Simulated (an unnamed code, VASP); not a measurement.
# MoSe2 in two plane-wave programs, part 2 of 2

Wanted: the spread between two codes on one cell, functional and k mesh.  The cell is taken from a series of runs on this material, whose earlier steps may have relaxed or scaled it; both programs get it as it stands.

VASP 6.6.1 and the unnamed code.

So far: Set-up; the unnamed code: dielectric response, PBEsol.

### 3. VASP: dielectric response, PBEsol

Level of this step: PBEsol, no spin polarisation; plane waves and PAW (Mo_sv, Se) (VASP).

The same cell, functional and mesh now go to VASP, with its own data sets and cutoff.

Lines of VASP's logs that name or quote its potential files are left out.

INCAR

```
SYSTEM = MoSe2
PREC = Accurate
ENCUT = 400
EDIFF = 1E-08
NELM = 120
ISMEAR = 0
SIGMA = 0.01
LREAL = .FALSE.
ALGO = Normal
GGA = PS
NBANDS = 19
LASPH = .TRUE.
LORBIT = 11
LWAVE = .FALSE.
LCHARG = .FALSE.
ISIF = 2
LEPSILON = .TRUE.
GGA_COMPAT = .FALSE.
EFERMI = MIDGAP
KPAR = 2
```

POSCAR

```
MoSe2
1.0
    1.6460009463      0.9503190894      6.4640000000
   -1.6460009463      0.9503190894      6.4640000000
    0.0000000000     -1.9006381789      6.4640000000
Mo Se
1 2
Direct
    0.3333000000      0.3333000000      0.3333000000
    0.5833000000      0.5833000000      0.5833000000
    0.7496333333      0.7496333333      0.7496333333
```

KPOINTS

```
Automatic mesh
0
Gamma
8 8 8
0 0 0
```

Potentials, in the order of the species: Mo_sv and Se (PBE family, release 64).

The run is started by

```bash
$ mpirun -np 2 vasp_std
```

Numbers of over 12 decimals in the logs are rounded to 6 here.

Log:

```text
[banner, memory and clock lines left out]
running    2 mpi-ranks, on    1 nodes
 distrk:  each k-point on    1 cores,    2 groups
 distr:  one band on    1 cores,    1 groups

 POSCAR found type information on POSCAR MoSe
 POSCAR found :  2 types and       3 ions
|                                                                             |
|               ----> ADVICE to this user running VASP <----                  |
|                                                                             |
|     You enforced a specific xc type in the INCAR file but a different       |
|     [... a line on the potential file left out ...]
|     I HOPE YOU KNOW WHAT YOU ARE DOING!                                     |
|                                                                             |

 LDA part: xc-table for (Slater+PW92), standard interpolation
 POSCAR, INCAR and KPOINTS ok, starting setup
 FFT: planning ... GRIDC
 FFT: planning ... GRID_SOFT
 FFT: planning ... GRID
 WAVECAR not read
 entering main loop
       N       E                     dE             d eps       ncg     rms          rms(c)
DAV:   1     0.142353231907E+03    0.14235E+03   -0.13094E+04  2846   0.103E+03
DAV:   2    -0.174646472783E+02   -0.15982E+03   -0.15638E+03  3185   0.277E+02
DAV:   3    -0.225751583120E+02   -0.51105E+01   -0.50691E+01  2935   0.458E+01
DAV:   4    -0.226160168231E+02   -0.40859E-01   -0.40833E-01  3051   0.430E+00
DAV:   5    -0.226162998819E+02   -0.28306E-03   -0.28305E-03  2940   0.353E-01    0.201E+01
DAV:   6    -0.219125345553E+02    0.70377E+00   -0.74487E+00  2596   0.167E+01    0.550E+00
DAV:   7    -0.216907156079E+02    0.22182E+00   -0.31699E+00  2542   0.997E+00    0.492E+00
DAV:   8    -0.215869772907E+02    0.10374E+00   -0.44411E-01  2819   0.414E+00    0.110E+00
DAV:   9    -0.215863328669E+02    0.64442E-03   -0.22760E-02  2851   0.878E-01    0.458E-01
DAV:  10    -0.215857062441E+02    0.62662E-03   -0.51158E-03  2725   0.517E-01    0.557E-02
DAV:  11    -0.215857188177E+02   -0.12574E-04   -0.26345E-04  2846   0.113E-01    0.397E-02
DAV:  12    -0.215857269050E+02   -0.80873E-05   -0.24978E-05  2983   0.334E-02    0.298E-02
DAV:  13    -0.215857338738E+02   -0.69688E-05   -0.13075E-05  2692   0.217E-02    0.483E-03
DAV:  14    -0.215857341325E+02   -0.25871E-06   -0.80626E-07  3188   0.541E-03    0.171E-03
DAV:  15    -0.215857341493E+02   -0.16848E-07   -0.55193E-08  2775   0.135E-03    0.129E-03
DAV:  16    -0.215857341550E+02   -0.56439E-08   -0.14234E-08  2454   0.736E-04
   1 F= -.21585734E+02 E0= -.21585734E+02  d E =0.000000E+00
 Linear response reoptimize wavefunctions to high precision
DAV:   1    -0.215857341509E+02    0.40363E-08   -0.89722E-10  1781   0.203E-04
DAV:   2    -0.215857341510E+02   -0.72760E-11   -0.53251E-11  1556   0.539E-05
 Linear response G [H, r] |phi>, progress :
  Direction:   1
       N       E                     dE             d eps       ncg     rms
RMM:   1    -0.138773153716E+03   -0.13877E+03    0.18512E+02  4574   0.184E+02
RMM:   2    -0.127946988213E+03    0.10826E+02   -0.44965E+01  3926   0.392E+01
RMM:   3    -0.128291097501E+03   -0.34411E+00   -0.21908E+00  4433   0.797E+00
RMM:   4    -0.128313680931E+03   -0.22583E-01   -0.18880E-01  4761   0.172E+00
RMM:   5    -0.128311923800E+03    0.17571E-02   -0.96663E-03  4831   0.556E-01
RMM:   6    -0.128312630768E+03   -0.70697E-03   -0.24106E-03  4964   0.201E-01
RMM:   7    -0.128312529713E+03    0.10105E-03    0.82089E-04  4972   0.379E-02
RMM:   8    -0.128312617237E+03   -0.87524E-04    0.20308E-03  4724   0.112E-02
RMM:   9    -0.128312618834E+03   -0.15970E-05    0.54055E-04  4593   0.418E-03
RMM:  10    -0.128312619817E+03   -0.98281E-06   -0.12318E-04  4385   0.191E-03
RMM:  11    -0.128312622014E+03   -0.21971E-05    0.74026E-06  3983   0.127E-03
RMM:  12    -0.128312621927E+03    0.86602E-07   -0.65950E-06  3483   0.109E-03
RMM:  13    -0.128312622614E+03   -0.68712E-06   -0.34406E-05  2848   0.103E-03
RMM:  14    -0.128312623103E+03   -0.48878E-06   -0.74423E-05  2392   0.101E-03
RMM:  15    -0.128312622604E+03    0.49937E-06   -0.31004E-05  2153   0.101E-03
 Linear response G [H, r] |phi>, progress :
  Direction:   2
       N       E                     dE             d eps       ncg     rms
RMM:   1    -0.137632880694E+03   -0.13763E+03    0.18603E+02  4554   0.182E+02
RMM:   2    -0.126409014802E+03    0.11224E+02   -0.44525E+01  3935   0.392E+01
RMM:   3    -0.126808890494E+03   -0.39988E+00   -0.23633E+00  4476   0.789E+00
RMM:   4    -0.126821167342E+03   -0.12277E-01   -0.33457E-01  4782   0.172E+00
RMM:   5    -0.126809265882E+03    0.11901E-01   -0.18169E-02  4853   0.545E-01
RMM:   6    -0.126808694914E+03    0.57097E-03    0.21107E-03  4949   0.202E-01
RMM:   7    -0.126809092367E+03   -0.39745E-03    0.40726E-04  4936   0.385E-02
[...]
RMM:  10    -0.126809158030E+03   -0.58840E-05   -0.14753E-04  4348   0.204E-03
RMM:  11    -0.126809161577E+03   -0.35466E-05   -0.65059E-05  3907   0.135E-03
RMM:  12    -0.126809163371E+03   -0.17945E-05   -0.32698E-05  3477   0.117E-03
RMM:  13    -0.126809163145E+03    0.22635E-06   -0.15166E-05  2893   0.110E-03
RMM:  14    -0.126809163271E+03   -0.12617E-06   -0.23212E-06  2546   0.109E-03
RMM:  15    -0.126809163595E+03   -0.32405E-06   -0.25710E-05  2280   0.109E-03
[...]
RMM:   6    -0.273520048973E+01   -0.44537E-06   -0.30710E-06  3936   0.276E-03
RMM:   7    -0.273520047841E+01    0.11317E-07   -0.16007E-07  3235   0.743E-04
RMM:   8    -0.273520048986E+01   -0.11447E-07   -0.77073E-08  2922   0.285E-04
RMM:   9    -0.273520048751E+01    0.23473E-08    0.23314E-08  2563   0.154E-04
 change of polarisation eV/A/(eV/A) component  2 :    -0.265     5.470    -0.144
 dielectric tensor                  component  2 :    -0.791    17.317    -0.431
 Linear response to external field (no local field effect), progress :
  Direction:   3
       N       E                     dE             d eps       ncg     rms          rms(c)
RMM:   1    -0.148079388115E+01   -0.14808E+01   -0.71201E+00  5622   0.608E+00
RMM:   2    -0.162018203686E+01   -0.13939E+00   -0.52908E-02  3969   0.102E+00
RMM:   3    -0.162082090046E+01   -0.63886E-03   -0.23533E-03  4138   0.142E-01
RMM:   4    -0.162085186624E+01   -0.30966E-04   -0.15099E-04  4341   0.279E-02
RMM:   5    -0.162085308537E+01   -0.12191E-05   -0.11343E-05  4256   0.667E-03
RMM:   6    -0.162085324049E+01   -0.15512E-06   -0.19505E-06  3622   0.188E-03
RMM:   7    -0.162085324913E+01   -0.86381E-08   -0.83127E-07  3016   0.621E-04
RMM:   8    -0.162085324642E+01    0.27087E-08   -0.64768E-07  2714   0.240E-04
RMM:   9    -0.162085321565E+01    0.30777E-07   -0.31347E-07  2457   0.149E-04
RMM:  10    -0.162085321111E+01    0.45332E-08   -0.26140E-07  1955   0.120E-04
RMM:  11    -0.162085321117E+01   -0.54222E-10   -0.25509E-07  1540   0.112E-04
RMM:  12    -0.162085321211E+01   -0.93875E-09   -0.52595E-08  1331   0.110E-04
 change of polarisation eV/A/(eV/A) component  3 :     0.008    -0.144     3.242
 dielectric tensor                  component  3 :     0.025    -0.430    10.669
 Linear response to external field, progress :
  Direction:   1
       N       E                     dE             d eps       ncg     rms          rms(c)
RMM:   1    -0.254966926681E+01   -0.25497E+01   -0.16076E+01 23351   0.664E+00
RMM:   2    -0.276089007887E+01   -0.21122E+00   -0.10285E-01 15880   0.118E+00    0.307E+00
RMM:   3    -0.268322757601E+01    0.77663E-01   -0.84919E-02 16253   0.185E+00    0.164E+00
RMM:   4    -0.275599599958E+01   -0.72768E-01   -0.58772E-02 16336   0.176E+00    0.323E-01
RMM:   5    -0.277921274868E+01   -0.23217E-01   -0.21399E-03 16753   0.389E-01    0.379E-02
RMM:   6    -0.278037033903E+01   -0.11576E-02   -0.23497E-04 17425   0.746E-02    0.194E-02
RMM:   7    -0.278080910727E+01   -0.43877E-03    0.20179E-05 16887   0.234E-02    0.954E-03
RMM:   8    -0.278128212679E+01   -0.47302E-03   -0.28794E-05 16383   0.121E-02    0.300E-03
RMM:   9    -0.278142131035E+01   -0.13918E-03   -0.26172E-06 16797   0.488E-03    0.809E-04
RMM:  10    -0.278142178806E+01   -0.47771E-06   -0.12709E-06 18065   0.168E-03    0.255E-04
RMM:  11    -0.278142969246E+01   -0.79044E-05   -0.11675E-06 17370   0.450E-04    0.916E-05
RMM:  12    -0.278143236767E+01   -0.26752E-05   -0.76621E-07 15514   0.192E-04    0.275E-05
RMM:  13    -0.278143248461E+01   -0.11695E-06   -0.34342E-07 10999   0.122E-04    0.578E-06
 change of polarisation eV/A/(eV/A) component  1 :     5.236    -0.013    -0.000
 dielectric tensor                  component  1 :    16.616    -0.039    -0.000
 Linear response to external field, progress :
  Direction:   2
       N       E                     dE             d eps       ncg     rms          rms(c)
RMM:   1    -0.254850261004E+01   -0.25485E+01   -0.16064E+01 13481   0.664E+00
RMM:   2    -0.276085450910E+01   -0.21235E+00   -0.10582E-01  9176   0.118E+00    0.307E+00
RMM:   3    -0.268209382798E+01    0.78761E-01   -0.73181E-02  9324   0.185E+00    0.164E+00
RMM:   4    -0.275692928460E+01   -0.74835E-01   -0.67531E-02  9387   0.176E+00    0.323E-01
RMM:   5    -0.277934387360E+01   -0.22415E-01   -0.24752E-03  9615   0.392E-01    0.370E-02
RMM:   6    -0.278045698099E+01   -0.11131E-02   -0.96274E-06  9956   0.756E-02    0.164E-02
RMM:   7    -0.278115231571E+01   -0.69533E-03    0.10407E-05  9866   0.244E-02    0.631E-03
RMM:   8    -0.278137580506E+01   -0.22349E-03   -0.24929E-05  9603   0.744E-03    0.303E-03
RMM:   9    -0.278149445517E+01   -0.11865E-03    0.12952E-05  9441   0.421E-03    0.674E-04
RMM:  10    -0.278149900272E+01   -0.45476E-05    0.24696E-06 10385   0.132E-03    0.262E-04
RMM:  11    -0.278150777828E+01   -0.87756E-05    0.44225E-07  9962   0.397E-04    0.651E-05
RMM:  12    -0.278150945801E+01   -0.16797E-05   -0.29410E-07  8418   0.166E-04    0.221E-05
RMM:  13    -0.278150947250E+01   -0.14490E-07   -0.36344E-07  5368   0.117E-04    0.359E-06
 change of polarisation eV/A/(eV/A) component  2 :    -0.078     5.236    -0.001
 dielectric tensor                  component  2 :    -0.233    16.616    -0.002
 Linear response to external field, progress :
  Direction:   3
       N       E                     dE             d eps       ncg     rms          rms(c)
RMM:   1    -0.148079388115E+01   -0.14808E+01   -0.71201E+00  5622   0.608E+00
RMM:   2    -0.162018203686E+01   -0.13939E+00   -0.52908E-02  3969   0.102E+00    0.293E+00
RMM:   3    -0.111403267369E+01    0.50615E+00   -0.86140E-01  3972   0.314E+00    0.970E-01
RMM:   4    -0.111144336047E+01    0.25893E-02   -0.68366E-02  4082   0.861E-01    0.578E-01
RMM:   5    -0.113447724738E+01   -0.23034E-01   -0.15947E-02  3917   0.576E-01    0.162E-01
RMM:   6    -0.113858385048E+01   -0.41066E-02   -0.13321E-03  4047   0.161E-01    0.994E-02
RMM:   7    -0.114128775743E+01   -0.27039E-02   -0.38101E-04  4023   0.839E-02    0.451E-02
RMM:   8    -0.114320889154E+01   -0.19211E-02   -0.31211E-05  3879   0.438E-02    0.100E-02
RMM:   9    -0.114307485938E+01    0.13403E-03   -0.61647E-07  4260   0.860E-03    0.437E-03
RMM:  10    -0.114330019027E+01   -0.22533E-03   -0.18097E-06  4075   0.536E-03    0.135E-03
RMM:  11    -0.114330341638E+01   -0.32261E-05   -0.92947E-07  4257   0.124E-03    0.591E-04
RMM:  12    -0.114331233669E+01   -0.89203E-05   -0.83971E-07  4062   0.670E-04    0.112E-04
RMM:  13    -0.114331204337E+01    0.29332E-06   -0.22926E-07  3835   0.209E-04    0.436E-05
RMM:  14    -0.114331247195E+01   -0.42858E-06   -0.78428E-08  2845   0.125E-04    0.249E-05
RMM:  15    -0.114331222434E+01    0.24761E-06   -0.48616E-07  1430   0.101E-04    0.503E-06
 change of polarisation eV/A/(eV/A) component  3 :     0.015    -0.127     2.157
 dielectric tensor                  component  3 :     0.045    -0.379     7.434
 Born effective charges drift removed
```

Hardware: 2 MPI ranks of Intel Xeon Platinum 8375C at 2.90GHz (Ice Lake), shared host.

Parts of OUTCAR (step 3):

```text
ion  position               nearest neighbor table
   1  0.333  0.333  0.333-   3 2.49   3 2.49   3 2.49   2 2.49   2 2.49   2 2.49
   2  0.583  0.583  0.583-   1 2.49   1 2.49   1 2.49
   3  0.750  0.750  0.750-   1 2.49   1 2.49   1 2.49

  LATTYP: Found a trigonal (rhomboedric) cell.
 ALAT       =     6.7376347101
 COS(alpha) =     0.8806354861

 Subroutine GETGRP returns: Found  6 space group operations
 (whereof  6 operations were pure point group operations)

The static configuration has the point symmetry C_3v.

 Found     65 irreducible k-points:

   k-points           NKPTS =     65   k-points in BZ     NKDIM =     65   number of bands    NBANDS=     19

   dimension x,y,z NGX =    48 NGY =   48 NGZ =   48
   dimension x,y,z NGXF=    96 NGYF=   96 NGZF=   96

   ENCUT  =  400.0 eV  29.40 Ry    5.42 a.u.  10.99 10.99 10.99*2*pi/ulx,y,z

   NELECT =      26.0000    total number of electrons

 k-points in reciprocal lattice and weights: Automatic mesh
   0.00000000  0.00000000  0.00000000       0.002
   0.12500000  0.00000000 -0.00000000       0.012
   0.25000000  0.00000000 -0.00000000       0.012
   0.37500000  0.00000000  0.00000000       0.012
   0.50000000  0.00000000 -0.00000000       0.006
   0.12500000  0.12500000  0.00000000       0.012
   0.25000000  0.12500000  0.00000000       0.023
   0.37500000  0.12500000  0.00000000       0.023
   0.50000000  0.12500000  0.00000000       0.023
[...]
-0.37500000  0.50000000  0.37500000       0.012
   0.50000000  0.50000000  0.50000000       0.002

 average (electrostatic) potential at core
       1 -75.3387       2 -52.0091       3 -52.0118

  Total        0.4365448      0.4365448      2.5205866      0.0000000     -0.0000000      0.0000000
  in kB       11.5288840     11.5288840     66.5671673      0.0000000     -0.0000000      0.0000000
  external PRESSURE =      29.8749785 kB  Pullay stress =       0.0000000 kB

  energy-cutoff  :      400.00
  volume of cell :       60.67
      direct lattice vectors                 reciprocal lattice vectors
     1.646000946  0.950319089  6.464000000     0.303766533  0.175379689  0.051567657
    -1.646000946  0.950319089  6.464000000    -0.303766533  0.175379689  0.051567657
     0.000000000 -1.900638179  6.464000000     0.000000000 -0.350759379  0.051567657

 POSITION                                       TOTAL-FORCE (eV/Angst)
 -----------------------------------------------------------------------------------
      0.00000     -0.00000      6.46335         0.000000      0.000000     -0.108717
      0.00000     -0.00000     11.31135         0.000000      0.000000     -0.757958
      0.00000     -0.00000     14.53689         0.000000     -0.000000      0.866674
 -----------------------------------------------------------------------------------
    total drift:                                0.000000      0.000000      0.000049

 MACROSCOPIC STATIC DIELECTRIC TENSOR (including local field effects in DFT)
 ------------------------------------------------------
          16.616190     0.000000     0.000000
           0.000000    16.616190    -0.000000
           0.000000    -0.000000     7.433893
 ------------------------------------------------------

 PIEZOELECTRIC TENSOR (including local field effects)  for field in x, y, z        (C/m^2)
          XX          YY          ZZ          XY          YZ          ZX
  --------------------------------------------------------------------------------
  x     0.00000     0.00000     0.00000     0.45257     0.00000     0.02406
  y     0.45257    -0.45257    -0.00000     0.00000     0.02406     0.00000
  z    -0.00620    -0.00620     0.07431     0.00000    -0.00000     0.00000

 BORN EFFECTIVE CHARGES (including local field effects) (in |e|, cummulative output)
 ---------------------------------------------------------------------------------
 ion    1
    1    -1.87346     0.00000     0.00000
    2     0.00000    -1.87346     0.00000
    3     0.00000     0.00000    -1.15285
 ion    2
    1     0.94533     0.00000     0.00000
    2     0.00000     0.94533    -0.00000
    3     0.00000    -0.00000     0.61667
 ion    3
    1     0.92813     0.00000     0.00000
    2     0.00000     0.92813    -0.00000
    3     0.00000    -0.00000     0.53618
```

This run has no spin polarisation, although Mo can carry a moment. The gap is read on the k-mesh alone, so it is an upper bound where the band edges lie off the mesh. Energies printed during the response cycles are not total energies of the cell. The dielectric response converges more slowly with the mesh than energies do, so tensor and charges may still move on a finer one. The PAW data sets were made with PBE, which is usual practice but a small mismatch for other functionals.

### 4. Differences

Known differences besides the PAW data sets themselves: fixed occupations in the unnamed code, narrow Gaussian smearing in VASP; VASP's response is taken on the typed mesh, the unnamed code refines its own for the field response alone; the data sets hold 46 valence electrons in the unnamed code (PAW soft_1 files) and 26 in VASP; the cutoff is 420 eV in the unnamed code and 400 eV in VASP; the unnamed code makes its cores anew for this functional, VASP keeps those of its PBE data sets. Total energies have different zeros and are not compared.

Both answers:

| quantity | unnamed code | VASP | difference |
| --- | --- | --- | --- |
| ε∞ xx | 16.54 | 16.62 | -0.46 % |
| ε∞ yy | 16.54 | 16.62 | -0.46 % |
| ε∞ zz | 7.42 | 7.43 | -0.18 % |

### 5. Summary of results

```yaml
difference_in_eps_infinity_xx_dielectric_response_pbesol: -0.46 %
```

In words: The difference in ε∞ xx is -0.46 % (dielectric response, PBEsol), within the 5 % picked in this series as the mark of a large difference. How closely two codes agree says nothing of how well the functional describes the real material.

[Lines on the potential files, build, host, timing and source positions are cut from VASP's logs without a mark.]

[Logs are printed without paths, hosts, clocks, repeated set-up lines and the standing remarks that a program may print on its own settings, such as how far it seeks lower states.]

[Hosts, paths, dates, database ids (printed as entryN), source tags and the programs' standing remarks are cut or masked in the printed files.]
